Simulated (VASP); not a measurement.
# Be16C7 (a cell with a defect) in VASP: single point with PBE

Aim: the single point of Be16C7 (a cell with a defect) with PBE.

Program: VASP 6.6.1. These are calculated values, not measurements. Logs are shortened: lines on timing, memory, paths and dates and some standing lists are left out, and cuts for length are marked.

## Step 1: Starting point

The cell holds a defect, 23 atoms: a = 6.121 Å, b = 6.121 Å, c = 6.121 Å, α = 60.00°, β = 60.00°, γ = 60.00°.

The cell was built by a generator and needn't be a form met in nature.

## Step 2: Single point, PBE

File INCAR:

```
  ALGO = Normal
  EDIFF = 1E-6
  ENCUT = 520
  GGA = PE
  ISIF = 2
  ISMEAR = 0
  LASPH = T
  LCHARG = F
  LREAL = Auto
  LWAVE = F
  NBANDS = 47
  NELECT = 62.0
  NELM = 80
  PREC = Accurate
  SIGMA = 0.01
```

File KPOINTS:

```
Automatic mesh
0
Gamma
  2 2 2
  0.5 0.5 0.5
```

File POSCAR:

```
Be16C7
1.0
    0.0000000000      4.3283941192      4.3283941192
    4.3283941192      0.0000000000      4.3283941192
    4.3283941192      4.3283941192      0.0000000000
Be C
16 7
Direct
    0.3511994496      0.3557647770      0.3985470774
    0.1871006298      0.1923513692     -0.0113124578
    0.5210593104      0.3252418419      0.8601806348
    0.0828957007      0.1547128677      0.6257937130
    0.3148501408      0.9362448522      0.3702605018
    0.1274848699      0.5212035632      0.1734721523
    0.3044254436      0.8301496448      0.8714354537
    0.0585561349      0.6381073010      0.6847385650
    0.8594129080      0.2880435156      0.3416886850
    0.6581226779      0.0896854501      0.1796534987
    0.8267826390      0.4003756910      0.8674991530
    0.6224978998      0.0236727279      0.6846639831
    1.0038374731      0.8807021644      0.3063770797
    0.6039225652      0.6588080904      0.0959330994
    0.8916258640      0.8779917576      0.9150301716
    0.6953853402      0.6929234543      0.4932100898
   -0.0052390943      0.0652095711     -0.0237601940
   -0.0236689139     -0.0225125739      0.5548692581
   -0.0505048979      0.5102445225      0.0361947169
    0.0180134488      0.5368698843      0.4997426030
    0.5254744229      0.0057426506      0.0281713049
    0.4518718384     -0.0026064977      0.5304690051
    0.4600955689      0.5022090828      0.0544502858
```

Potentials or basis: VASP PAW PBE potentials, release 64 (Be, C).

Command:

```console
$ cat potpaw_PBE.64/Be/POTCAR potpaw_PBE.64/C/POTCAR > POTCAR
$ mpirun -np 1 vasp_std > vasp.out
```

OUTCAR:

```text
EDIFF = 1E-6
   ENCUT = 520
   GGA = PE
   ISIF = 2
   ISMEAR = 0
   LASPH = T
   LREAL = Auto
   NELECT = 62.0
   NELM = 80
   PREC = Accurate

 ion  position               nearest neighbor table
   1  0.351  0.356  0.399-  20 1.71  23 1.73  22 1.79   6 1.98   4 2.04  10 2.14
   2  0.187  0.192  0.989-  17 1.75  19 1.82  21 1.87   9 2.19   3 2.21  11 2.22  13 2.22   7 2.33
                             5 2.34
   3  0.521  0.325  0.860-  21 1.69  23 1.78  10 2.05  11 2.16   2 2.21  12 2.26
   4  0.083  0.155  0.626-  17 1.78  18 1.80  22 1.85  20 1.95   1 2.04   5 2.06  15 2.07   7 2.10
                            11 2.11   9 2.32
   5  0.315  0.936  0.370-  18 1.75  21 1.78  22 1.82   4 2.06  10 2.25  16 2.32  13 2.33   2 2.34

   6  0.127  0.521  0.173-  19 1.72  23 1.75  20 1.80   1 1.98   7 2.17   9 2.23  15 2.24  13 2.36

   7  0.304  0.830  0.871-  17 1.75  23 1.76  22 1.77   4 2.10   6 2.17  15 2.28  12 2.29   2 2.33
                            14 2.35
   8  0.059  0.638  0.685-  20 1.69  18 1.70  19 1.76  11 2.06  15 2.08  13 2.13
   9  0.859  0.288  0.342-  19 1.68  18 1.71   2 2.19   6 2.23  12 2.24  13 2.28  14 2.29   4 2.32
[... 11 lines left out ...]
  15  0.892  0.878  0.915-  17 1.80  18 1.82  21 1.83  19 1.88  10 2.07   4 2.07   8 2.08   6 2.24
                            14 2.25  12 2.26   7 2.28
  16  0.695  0.693  0.493-  20 1.72  22 1.75  10 2.20  13 2.21   5 2.32  11 2.32
  17  0.995  0.065  0.976-  11 1.71   7 1.75   2 1.75  13 1.77  10 1.77   4 1.78  15 1.80
  18  0.976  0.977  0.555-   8 1.70   9 1.71   5 1.75  13 1.80   4 1.80  12 1.81  15 1.82
  19  0.949  0.510  0.036-   9 1.68   6 1.72  14 1.75   8 1.76   2 1.82  15 1.88  11 2.01
  20  0.018  0.537  0.500-   8 1.69   1 1.71  16 1.72   6 1.80  13 1.81  11 1.90   4 1.95
  21  0.525  0.006  0.028-   3 1.69   5 1.78  14 1.79  15 1.83  12 1.84  10 1.85   2 1.87
  22  0.452  0.997  0.530-  16 1.75   7 1.77   1 1.79   5 1.82  12 1.82  10 1.82   4 1.85
  23  0.460  0.502  0.054-   1 1.73   6 1.75  14 1.75   7 1.76   3 1.78  11 1.87  10 2.09

  LATTYP: Found a face centered cubic cell.
 ALAT       =     8.6567882384

  Lattice vectors:

 A1 = (   0.0000000000,   4.3283941192,   4.3283941192)
 A2 = (   4.3283941192,   0.0000000000,   4.3283941192)
 A3 = (   4.3283941192,   4.3283941192,   0.0000000000)

Analysis of symmetry for initial positions (statically):
=====================================================================
 Subroutine PRICEL returns:
 Original cell was already a primitive cell.

 Routine SETGRP: Setting up the symmetry group for a
 face centered cubic supercell.

 Subroutine GETGRP returns: Found  1 space group operations
 (whereof  1 operations were pure point group operations)
 out of a pool of 48 trial point group operations.

The static configuration has the point symmetry C_1 .

Analysis of symmetry for dynamics (positions and initial velocities):
=====================================================================
 Subroutine PRICEL returns:
 Original cell was already a primitive cell.

 Routine SETGRP: Setting up the symmetry group for a
 face centered cubic supercell.

 Subroutine GETGRP returns: Found  1 space group operations
 (whereof  1 operations were pure point group operations)
 out of a pool of 48 trial point group operations.

The dynamic configuration has the point symmetry C_1 .

 Subroutine INISYM returns: Found  1 space group operations
 (whereof  1 operations are pure point group operations),
 and found     1 'primitive' translations

----------------------------------------------------------------------------------------

                                     Primitive cell

  volume of cell :     162.1849

  direct lattice vectors                    reciprocal lattice vectors
     0.000000000  4.328394119  4.328394119    -0.115516283  0.115516283  0.115516283
     4.328394119  0.000000000  4.328394119     0.115516283 -0.115516283  0.115516283
     4.328394119  4.328394119  0.000000000     0.115516283  0.115516283 -0.115516283

  length of vectors
     6.121273667  6.121273667  6.121273667     0.200080071  0.200080071  0.200080071

  position of ions in fractional coordinates (direct lattice)
     0.351199450  0.355764777  0.398547077
     0.187100630  0.192351369  0.988687542
     0.521059310  0.325241842  0.860180635
     0.082895701  0.154712868  0.625793713
     0.314850141  0.936244852  0.370260502
     0.127484870  0.521203563  0.173472152
[... 15 lines left out ...]
     0.451871838  0.997393502  0.530469005
     0.460095569  0.502209083  0.054450286

  ion indices of the primitive-cell ions
   primitive index   ion index
                 1           1
                 2           2
                 3           3
                 4           4
                 5           5
                 6           6
[... 15 lines left out ...]
                22          22
                23          23

----------------------------------------------------------------------------------------

 KPOINTS: Automatic mesh

Automatic generation of k-mesh.
 Grid dimensions read from file:
 generate k-points for:    2    2    2

 Generating k-lattice:

  Cartesian coordinates                     Fractional coordinates (reciprocal lattice)
    -0.057758141  0.057758141  0.057758141     0.500000000  0.000000000  0.000000000
     0.057758141 -0.057758141  0.057758141     0.000000000  0.500000000  0.000000000
     0.057758141  0.057758141 -0.057758141     0.000000000  0.000000000  0.500000000

  Length of vectors
     0.100040036  0.100040036  0.100040036

  Shift w.r.t. Gamma in fractional coordinates (k-lattice)
     0.500000000  0.500000000  0.500000000

 Subroutine IBZKPT returns following result:
 ===========================================

 Found     16 irreducible k-points:

 Following reciprocal coordinates:
            Coordinates               Weight
  0.250000  0.250000  0.250000      2.000000
  0.250000  0.000000  0.000000      2.000000
  0.000000  0.000000 -0.250000      2.000000
  0.000000  0.250000  0.000000      2.000000
 -0.250000  0.250000  0.250000      2.000000
  0.250000 -0.250000  0.250000      2.000000
[... 8 lines left out ...]
  0.000000  0.250000  0.500000      2.000000
  0.500000  0.250000  0.000000      2.000000
   k-points           NKPTS =     16   k-points in BZ     NKDIM =     16   number of bands    NBANDS=     47
   number of dos      NEDOS =    301   number of ions     NIONS =     23
   total plane-waves  NPLWV = 110592
   dimension x,y,z NGX =    48 NGY =   48 NGZ =   48
   dimension x,y,z NGXF=    96 NGYF=   96 NGZF=   96
   ions per type =              16   7
   NGX,Y,Z   is equivalent  to a cutoff of  13.04, 13.04, 13.04 a.u.
   NGXF,Y,Z  is equivalent  to a cutoff of  26.07, 26.07, 26.07 a.u.
 SYSTEM =  unknown system
   PREC   = accura    normal or accurate (medium, high low for compatibility)
   ISTART =      0    job   : 0-new  1-cont  2-samecut
   ICHARG =      2    charge: 1-file 2-atom 10-const
   ISPIN  =      1    spin polarized calculation?
   LNONCOLLINEAR =      F non collinear calculations
   LSORBIT =      F    spin-orbit coupling
   LASPH  =      T    aspherical Exc in radial PAW
   ENCUT  =  520.0 eV  38.22 Ry    6.18 a.u.  11.38 11.38 11.38*2*pi/ulx,y,z
   NELM   =     80;   NELMIN=  2; NELMDL= -5     # of ELM steps
   EDIFF  = 0.1E-05   stopping-criterion for ELM
   LREAL  =      T    real-space projection
   EDIFFG = 0.1E-04   stopping-criterion for IOM
   NSW    =      0    number of steps for IOM
   IBRION =     -1    ionic relax: 0-MD 1-quasi-New 2-CG
   NFREE  =      0    steps in history (QN), initial steepest desc. (CG)
   ISIF   =      2    stress and relaxation
   ISYM   =      2    0-nonsym 1-usesym 2-fastsym
   POTIM  = 0.5000    time-step for ionic-motion
   TEBEG  =    0.0;   TEEND  =   0.0 temperature during run
   PSTRESS=    0.0 pullay stress
   NELECT =      62.0000    total number of electrons
   NUPDOWN=      -1.0000    fix difference up-down
   EMIN   =  10.00;   EMAX   =-10.00  energy-range for DOS
   EFERMI =   0.00;   METHOD = LEGACY
   ISMEAR =     0;   SIGMA  =   0.01  broadening in eV -4-tet -1-fermi 0-gaus
   EFERMI_NEDOS =   21; number of points for ismear=-14 and -15
   IALGO  =     38    algorithm
   IMIX   =      4    mixing-type and parameters
     AMIX     =   0.40;   BMIX     =  1.00
     AMIX_MAG =   1.60;   BMIX_MAG =  1.00
  volume/ion in A,a.u.               =       7.05        47.59
  Fermi-wavevector in a.u.,A,eV,Ry     =   1.188143  2.245264 19.207114  1.411683
  Thomas-Fermi vector in A             =   2.324279
   LORBIT       =      0    0 simple, 1 ext, 2 COOP (PROOUT), +10 PAW based schemes
   GGA     = PE    functional components
   LHFCALC =     F    Hartree Fock is set to
   AEXX    =    0.0000 exact exchange contribution
   IVDW    =     0    specifies the selected vdW correction
   LEPSILON=     F    determine dielectric tensor
   LRPA    =     F    only Hartree local field effects (RPA)
 non-spin polarized calculation
 Gauss-broadening in eV      SIGMA  =   0.01
  energy-cutoff  :      520.00
  volume of cell :      162.18
 maximum number of plane-waves:      4370
 NGX is ok and might be reduce to    48
   NGX = 23   NGY = 23   NGZ = 23

 number of electron      62.0000000 magnetization

 Free energy of the ion-electron system (eV)
  ---------------------------------------------------
  ext. energy  EPLUGINS =         0.00000000
  ---------------------------------------------------
  free energy    TOTEN  =      -104.30703191 eV

  energy without entropy =     -104.30703187  energy(sigma->0) =     -104.30703189

 E-fermi :   8.9893     XC(G=0): -11.3541

 val. band max:        8.9578963771   @ k =   0.5000   0.0000  -0.2500
 cond. band min:       9.0206882399   @ k =   0.0000   0.2500   0.5000
 fundamental gap:      0.0627918628
 Fermi energy:         8.9892924119

 k-point     1 :       0.2500    0.2500    0.2500
  band No.  band energies     occupation
      1      -7.7225      2.00000
      2      -6.0698      2.00000
      3      -5.4928      2.00000
      4      -5.2072      2.00000
      5      -5.0477      2.00000
      6      -4.7162      2.00000
[... 725 lines left out ...]
     42      13.1769      0.00000
     43      13.5652      0.00000
 [bands above 43 left out]

------------------------ aborting loop because EDIFF is reached ----------------------------------------

  FORCE on cell =-STRESS in cart. coord.  units (eV):
  Direction    XX          YY          ZZ          XY          YZ          ZX
  --------------------------------------------------------------------------------------
  -------------------------------------------------------------------------------------
  Total       39.1424708     31.3819443     37.0714170      0.2450668      0.2440530     -0.3859428
  in kB      386.6770779    310.0130952    366.2177406      2.4209438      2.4109286     -3.8126170
  external PRESSURE =     354.3026379 kB  Pullay stress =       0.0000000 kB

 VOLUME and BASIS-vectors are now :
 -----------------------------------------------------------------------------
  energy-cutoff  :      520.00
  volume of cell :      162.18
      direct lattice vectors                 reciprocal lattice vectors
     0.000000000  4.328394119  4.328394119    -0.115516283  0.115516283  0.115516283
     4.328394119  0.000000000  4.328394119     0.115516283 -0.115516283  0.115516283
     4.328394119  4.328394119  0.000000000     0.115516283  0.115516283 -0.115516283

 POSITION                                       TOTAL-FORCE (eV/Angst)
 -----------------------------------------------------------------------------------
      3.26496      3.24520      3.06002         0.713167      1.666521      0.991519
      5.11200      5.08927      1.64242         0.082071      0.184611      1.055190
      5.13098      5.97855      3.66312        -0.156965     -2.055701      0.877400
      3.37834      3.06749      1.02846         0.169992     -0.710244      0.577482
      5.65507      2.96543      5.41523        -0.933243      0.768470      0.099324
      3.00683      1.30266      2.80778         0.203382      0.028938     -0.058930
[... 15 lines left out ...]
      6.61319      4.25196      6.27299        -0.000260      0.402117      0.547880
      2.40944      2.22716      4.16523        -1.143122      0.028762      0.446764
 -----------------------------------------------------------------------------------
    total drift:                               -0.003409     -0.007350     -0.007377

  FREE ENERGIE OF THE ION-ELECTRON SYSTEM (eV)
  ---------------------------------------------------
  free  energy   TOTEN  =      -104.3070319081 eV

  energy  without entropy=     -104.3070318711  energy(sigma->0) =     -104.30703189
```

Wall time 3.3 min (1 thread of AMD EPYC 9R45 (Zen 5), shared host); peak memory 0.32 GiB.

What came out:

```yaml
Free_energy: -104.3070 eV
Largest_force: 2.241 eV/Å
Band_gap_on_the_k_mesh: none (metal or under the smearing width)
```

Forces in eV/Å, atoms in the order of the input:
```
Be   0.713  1.667  0.992
Be   0.082  0.185  1.055
Be  -0.157 -2.056  0.877
Be   0.170 -0.710  0.577
Be  -0.933  0.768  0.099
Be   0.203  0.029 -0.059
Be  -0.712  0.423  0.614
Be  -0.694  1.149  0.854
Be   1.778 -0.082 -0.345
Be   0.662 -0.693 -0.655
Be   0.496 -0.762  0.612
Be   0.479 -0.467  0.603
Be   0.006  0.726 -0.455
Be   1.077  0.428 -0.323
Be  -0.376 -0.468 -1.018
Be  -0.350 -0.031 -1.609
C   -0.460  1.185 -1.258
C    0.138 -0.433  0.493
C   -0.630 -0.014  0.397
C   -0.331 -0.516 -1.320
C   -0.019 -0.757 -1.125
C    0.000  0.402  0.548
C   -1.143  0.029  0.447
```

Levels at points of the mesh, in eV from the Fermi level:
| k point | band 27 | band 28 | band 29 | band 30 | band 31 | band 32 | band 33 | band 34 | band 35 | band 36 |
| --- | --- | --- | --- | --- | --- | --- | --- | --- | --- | --- |
| (0.25, 0.25, 0.25) | -3.86 | -3.45 | -3.22 | -1.39 | -0.65 | 0.11 | 0.74 | 1.09 | 1.62 | 1.95 |

Caveat: the k mesh is coarse (spacing up to 0.63 Å⁻¹), so the values aren't converged; the cell carries a net charge on a neutralising background, which shifts energy and pressure; the cell is charged against a uniform background, so pressure and absolute levels hang on convention; the pressure on the cell as given is tens of GPa.
